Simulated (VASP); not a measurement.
# ZrBrN in VASP: notebook

ZrBrN is run at these levels: PBEsol; tasks: single point.

Program: VASP 6.6.1. These are calculated values, not measurements. Logs are shortened: lines on timing, memory, paths and dates and some standing lists are left out, and cuts for length are marked.

## 1. The cell of the first run

It takes space group P-3m1 (No. 164, trigonal). The conventional cell has a = 3.496 Å, b = 3.496 Å, c = 13.874 Å, α = 90.00°, β = 90.00°, γ = 120.00°. Within 2.9 Å of Zr (site symmetry 3m) lie 3 N at 2.10 Å and 3 Br at 2.87 Å. Within 3.8 Å of Br (site symmetry 3m) lie 3 Zr at 2.87 Å and 3 N at 3.32 Å and 6 Br at 3.50 Å. N (site symmetry 3m) has 3 Zr at 2.10 Å within 2.8 Å.

## 2. Single point, PBEsol

Contents of INCAR:

```
SYSTEM = ZrBrN
PREC = Accurate
ENCUT = 520
EDIFF = 1E-7
ISMEAR = 0
SIGMA = 0.01
LREAL = .False.
LASPH = .True.
NELM = 100
ALGO = Normal
ISIF = 2
LWAVE = .False.
LCHARG = .True.
GGA = PS
LELF = .True.
LVHAR = .True.
NBANDS = 33
```

Contents of KPOINTS:

```
regular mesh
0
Gamma
  6 6 2
  0 0 0
```

Contents of POSCAR:

```
ZrBrN
1.0
    3.4964701400      0.0000000000      0.0000000000
   -1.7482350700      3.0280319600      0.0000000000
    0.0000000000      0.0000000000     13.8735350000
Zr Br N
2 2 2
Direct
    0.0000000000      0.0000000000      0.8362030002
    0.0000000000      0.0000000000      0.1637969998
    0.6666666713      0.3333333311      0.3105889998
    0.3333333287      0.6666666689      0.6894110002
    0.6666666713      0.3333333311      0.8790839999
    0.3333333287      0.6666666689      0.1209160001
```

Potentials or basis: VASP PAW PBE potentials, release 64 (Zr_sv, Br, N).

On the command line:

```
$ cat potpaw_PBE.64/Zr_sv/POTCAR potpaw_PBE.64/Br/POTCAR potpaw_PBE.64/N/POTCAR > POTCAR
$ mpirun -np 1 vasp_std > vasp.out
```

OUTCAR:

```text
SYSTEM = ZrBrN
   PREC = Accurate
   ENCUT = 520
   EDIFF = 1E-7
   ISMEAR = 0
   LREAL = .False.
   LASPH = .True.
   NELM = 100
   ISIF = 2
   GGA = PS

 ion  position               nearest neighbor table
   1  0.000  0.000  0.836-   5 2.10   5 2.10   5 2.10   4 2.87   4 2.87   4 2.87
   2  0.000  0.000  0.164-   6 2.10   6 2.10   6 2.10   3 2.87   3 2.87   3 2.87
   3  0.667  0.333  0.311-   2 2.87   2 2.87   2 2.87
   4  0.333  0.667  0.689-   1 2.87   1 2.87   1 2.87
   5  0.667  0.333  0.879-   1 2.10   1 2.10   1 2.10
   6  0.333  0.667  0.121-   2 2.10   2 2.10   2 2.10

  LATTYP: Found a hexagonal cell.
 ALAT       =     3.4964701400
 C/A-ratio  =     3.9678688633

  Lattice vectors:

 A1 = (   3.4964701400,   0.0000000000,   0.0000000000)
 A2 = (  -1.7482350700,   3.0280319600,   0.0000000000)
 A3 = (   0.0000000000,   0.0000000000,  13.8735350000)

Analysis of symmetry for initial positions (statically):
=====================================================================
 Subroutine PRICEL returns:
 Original cell was already a primitive cell.

 Routine SETGRP: Setting up the symmetry group for a
 hexagonal supercell.

 Subroutine GETGRP returns: Found 12 space group operations
 (whereof 12 operations were pure point group operations)
 out of a pool of 24 trial point group operations.

The static configuration has the point symmetry D_3d.

Analysis of symmetry for dynamics (positions and initial velocities):
=====================================================================
 Subroutine PRICEL returns:
 Original cell was already a primitive cell.

 Routine SETGRP: Setting up the symmetry group for a
 hexagonal supercell.

 Subroutine GETGRP returns: Found 12 space group operations
 (whereof 12 operations were pure point group operations)
 out of a pool of 24 trial point group operations.

The dynamic configuration has the point symmetry D_3d.

 Subroutine INISYM returns: Found 12 space group operations
 (whereof 12 operations are pure point group operations),
 and found     1 'primitive' translations

----------------------------------------------------------------------------------------

                                     Primitive cell

  volume of cell :     146.8850

  direct lattice vectors                    reciprocal lattice vectors
     3.496470140  0.000000000  0.000000000     0.286002728  0.165123753  0.000000000
    -1.748235070  3.028031960  0.000000000     0.000000000  0.330247505  0.000000000
     0.000000000  0.000000000 13.873535000     0.000000000  0.000000000  0.072079683

  length of vectors
     3.496470140  3.496470136 13.873535000     0.330247505  0.330247505  0.072079683

  position of ions in fractional coordinates (direct lattice)
     0.000000000  0.000000000  0.836203000
     0.000000000  0.000000000  0.163797000
     0.666666671  0.333333331  0.310589000
     0.333333329  0.666666669  0.689411000
     0.666666671  0.333333331  0.879084000
     0.333333329  0.666666669  0.120916000

  ion indices of the primitive-cell ions
   primitive index   ion index
                 1           1
                 2           2
                 3           3
                 4           4
                 5           5
                 6           6

----------------------------------------------------------------------------------------

 KPOINTS: regular mesh

Automatic generation of k-mesh.
 Grid dimensions read from file:
 generate k-points for:    6    6    2

 Generating k-lattice:

  Cartesian coordinates                     Fractional coordinates (reciprocal lattice)
     0.047667121  0.027520625  0.000000000     0.166666667  0.000000000  0.000000000
     0.000000000  0.055041251  0.000000000     0.000000000  0.166666667  0.000000000
     0.000000000  0.000000000  0.036039841     0.000000000  0.000000000  0.500000000

  Length of vectors
     0.055041251  0.055041251  0.036039841

  Shift w.r.t. Gamma in fractional coordinates (k-lattice)
     0.000000000  0.000000000  0.000000000

 Subroutine IBZKPT returns following result:
 ===========================================

 Found     14 irreducible k-points:

 Following reciprocal coordinates:
            Coordinates               Weight
  0.000000  0.000000  0.000000      1.000000
  0.166667  0.000000  0.000000      6.000000
  0.333333  0.000000  0.000000      6.000000
  0.500000  0.000000  0.000000      3.000000
  0.166667  0.166667  0.000000      6.000000
  0.333333  0.166667  0.000000     12.000000
  0.333333  0.333333  0.000000      2.000000
  0.000000  0.000000  0.500000      1.000000
  0.166667  0.000000  0.500000      6.000000
  0.333333  0.000000  0.500000      6.000000
  0.500000  0.000000  0.500000      3.000000
  0.166667  0.166667  0.500000      6.000000
  0.333333  0.166667  0.500000     12.000000
  0.333333  0.333333  0.500000      2.000000
   k-points           NKPTS =     14   k-points in BZ     NKDIM =     14   number of bands    NBANDS=     33
   number of dos      NEDOS =    301   number of ions     NIONS =      6
   total plane-waves  NPLWV =  84672
   dimension x,y,z NGX =    28 NGY =   28 NGZ =  108
   dimension x,y,z NGXF=    56 NGYF=   56 NGZF=  216
   ions per type =               2   2   2
   NGX,Y,Z   is equivalent  to a cutoff of  13.31, 13.31, 12.94 a.u.
   NGXF,Y,Z  is equivalent  to a cutoff of  26.63, 26.63, 25.88 a.u.
 SYSTEM =  ZrBrN
   PREC   = accura    normal or accurate (medium, high low for compatibility)
   ISTART =      0    job   : 0-new  1-cont  2-samecut
   ICHARG =      2    charge: 1-file 2-atom 10-const
   ISPIN  =      1    spin polarized calculation?
   LNONCOLLINEAR =      F non collinear calculations
   LSORBIT =      F    spin-orbit coupling
   LASPH  =      T    aspherical Exc in radial PAW
   ENCUT  =  520.0 eV  38.22 Ry    6.18 a.u.   6.50  6.50 25.80*2*pi/ulx,y,z
   NELM   =    100;   NELMIN=  2; NELMDL= -5     # of ELM steps
   EDIFF  = 0.1E-06   stopping-criterion for ELM
   LREAL  =      F    real-space projection
   EDIFFG = 0.1E-05   stopping-criterion for IOM
   NSW    =      0    number of steps for IOM
   IBRION =     -1    ionic relax: 0-MD 1-quasi-New 2-CG
   NFREE  =      0    steps in history (QN), initial steepest desc. (CG)
   ISIF   =      2    stress and relaxation
   ISYM   =      2    0-nonsym 1-usesym 2-fastsym
   POTIM  = 0.5000    time-step for ionic-motion
   TEBEG  =    0.0;   TEEND  =   0.0 temperature during run
   PSTRESS=    0.0 pullay stress
   NELECT =      48.0000    total number of electrons
   NUPDOWN=      -1.0000    fix difference up-down
   EMIN   =  10.00;   EMAX   =-10.00  energy-range for DOS
   EFERMI =   0.00;   METHOD = LEGACY
   ISMEAR =     0;   SIGMA  =   0.01  broadening in eV -4-tet -1-fermi 0-gaus
   EFERMI_NEDOS =   21; number of points for ismear=-14 and -15
   IALGO  =     38    algorithm
   IMIX   =      4    mixing-type and parameters
     AMIX     =   0.40;   BMIX     =  1.00
     AMIX_MAG =   1.60;   BMIX_MAG =  1.00
  volume/ion in A,a.u.               =      24.48       165.20
  Fermi-wavevector in a.u.,A,eV,Ry     =   1.127620  2.130893 17.300173  1.271527
  Thomas-Fermi vector in A             =   2.264307
   LORBIT       =      0    0 simple, 1 ext, 2 COOP (PROOUT), +10 PAW based schemes
   GGA     = PS    functional components
   LHFCALC =     F    Hartree Fock is set to
   AEXX    =    0.0000 exact exchange contribution
   IVDW    =     0    specifies the selected vdW correction
   LEPSILON=     F    determine dielectric tensor
   LRPA    =     F    only Hartree local field effects (RPA)
 non-spin polarized calculation
 Gauss-broadening in eV      SIGMA  =   0.01
  energy-cutoff  :      520.00
  volume of cell :      146.88
 maximum number of plane-waves:      4012
 NGX is ok and might be reduce to    28
   NGX = 13   NGY = 13   NGZ = 51

 number of electron      47.9999998 magnetization

 Free energy of the ion-electron system (eV)
  ---------------------------------------------------
  ext. energy  EPLUGINS =         0.00000000
  ---------------------------------------------------
  free energy    TOTEN  =       -47.70671542 eV

  energy without entropy =      -47.70671542  energy(sigma->0) =      -47.70671542

 E-fermi :   1.9771     XC(G=0):  -8.5860

 val. band max:        1.7842212584   @ k =   0.0000   0.0000   0.0000
 cond. band min:       4.5629070925   @ k =   0.3333   0.3333   0.5000
 fundamental gap:      2.7786858340
 Fermi energy:         1.9770785117

 k-point     1 :       0.0000    0.0000    0.0000
  band No.  band energies     occupation
      1     -45.9900      2.00000
      2     -45.9899      2.00000
      3     -24.1937      2.00000
      4     -24.1883      2.00000
      5     -23.8627      2.00000
      6     -23.8627      2.00000
[... 25 lines left out ...]
     32       8.0568      0.00000
     33       8.2068      0.00000

 k-point     2 :       0.1667    0.0000    0.0000
  band No.  band energies     occupation
      1     -45.9799      2.00000
      2     -45.9798      2.00000
      3     -24.1757      2.00000
      4     -24.1705      2.00000
      5     -23.9966      2.00000
      6     -23.9962      2.00000
[... 25 lines left out ...]
     32       8.1964      0.00000
     33       8.9447      0.00000

 k-point     3 :       0.3333    0.0000    0.0000
  band No.  band energies     occupation
      1     -45.9597      2.00000
      2     -45.9595      2.00000
      3     -24.2614      2.00000
      4     -24.2605      2.00000
      5     -24.1298      2.00000
      6     -24.1255      2.00000
[... 25 lines left out ...]
     32       7.9344      0.00000
     33       9.0895      0.00000

 k-point     4 :       0.5000    0.0000    0.0000
  band No.  band energies     occupation
      1     -45.9495      2.00000
      2     -45.9493      2.00000
      3     -24.3829      2.00000
      4     -24.3820      2.00000
      5     -24.1121      2.00000
      6     -24.1079      2.00000
[... 313 lines left out ...]
     32       8.1247      0.00000
     33       8.6750      0.00000

 k-point    13 :       0.3333    0.1667    0.5000
  band No.  band energies     occupation
      1     -45.9495      2.00000
      2     -45.9494      2.00000
      3     -24.3240      2.00000
      4     -24.3232      2.00000
      5     -24.1124      2.00000
      6     -24.1082      2.00000
[... 25 lines left out ...]
     32       7.1929      0.00000
     33       8.6715      0.00000

 k-point    14 :       0.3333    0.3333    0.5000
  band No.  band energies     occupation
      1     -45.9444      2.00000
      2     -45.9443      2.00000
      3     -24.2900      2.00000
      4     -24.2900      2.00000
      5     -24.1476      2.00000
      6     -24.1476      2.00000
[... 25 lines left out ...]
     32       7.5582      0.00000
     33       8.7084      0.00000

------------------------ aborting loop because EDIFF is reached ----------------------------------------

  FORCE on cell =-STRESS in cart. coord.  units (eV):
  Direction    XX          YY          ZZ          XY          YZ          ZX
  --------------------------------------------------------------------------------------
  -------------------------------------------------------------------------------------
  Total       -3.8716066     -3.8716066     -2.0697485     -0.0000000      0.0000000      0.0000000
  in kB      -42.2303219    -42.2303218    -22.5761953     -0.0000000      0.0000000      0.0000000
  external PRESSURE =     -35.6789463 kB  Pullay stress =       0.0000000 kB

 VOLUME and BASIS-vectors are now :
 -----------------------------------------------------------------------------
  energy-cutoff  :      520.00
  volume of cell :      146.88
      direct lattice vectors                 reciprocal lattice vectors
     3.496470140  0.000000000  0.000000000     0.286002728  0.165123753  0.000000000
    -1.748235070  3.028031960  0.000000000     0.000000000  0.330247505  0.000000000
     0.000000000  0.000000000 13.873535000     0.000000000  0.000000000  0.072079683

 POSITION                                       TOTAL-FORCE (eV/Angst)
 -----------------------------------------------------------------------------------
      0.00000      0.00000     11.60109         0.000000     -0.000000     -0.020541
      0.00000      0.00000      2.27244         0.000000      0.000000      0.020541
      1.74824      1.00934      4.30897        -0.000000      0.000000     -0.393187
     -0.00000      2.01869      9.56457        -0.000000      0.000000      0.393187
      1.74824      1.00934     12.19600        -0.000000      0.000000     -0.388919
     -0.00000      2.01869      1.67753         0.000000     -0.000000      0.388919
 -----------------------------------------------------------------------------------
    total drift:                                0.000000      0.000000      0.000000

  FREE ENERGIE OF THE ION-ELECTRON SYSTEM (eV)
  ---------------------------------------------------
  free  energy   TOTEN  =       -47.7067154169 eV

  energy  without entropy=      -47.7067154169  energy(sigma->0) =      -47.70671542
```

It took 1.8 min on 1 thread of AMD EPYC 7R13 (Zen 3), shared host; peak memory 0.27 GiB.

Results:

- Free energy: -47.7067 eV
- Pressure: -3.6 GPa
- Largest force: 0.393 eV/Å
- Band gap on the k mesh: 2.78 eV (least direct gap 3.18 eV)

Forces on the atoms (eV/Å):
```
Zr   0.000  0.000 -0.021
Zr   0.000  0.000  0.021
Br   0.000  0.000 -0.393
Br   0.000  0.000  0.393
N    0.000  0.000 -0.389
N    0.000  0.000  0.389
```

Stress tensor (GPa, compression positive):
```
-4.22  0.00  0.00
 0.00 -4.22  0.00
 0.00  0.00 -2.26
```

Caveat: the cell stands under tension; the PAW data sets were made with another functional, which shifts forces and pressure a little; this functional lacks dispersion, which binds layers or chains, so the pressure and a relaxed spacing across them are unreliable. A k mesh can miss the band edges.

(Continued in part 2 of 2.)
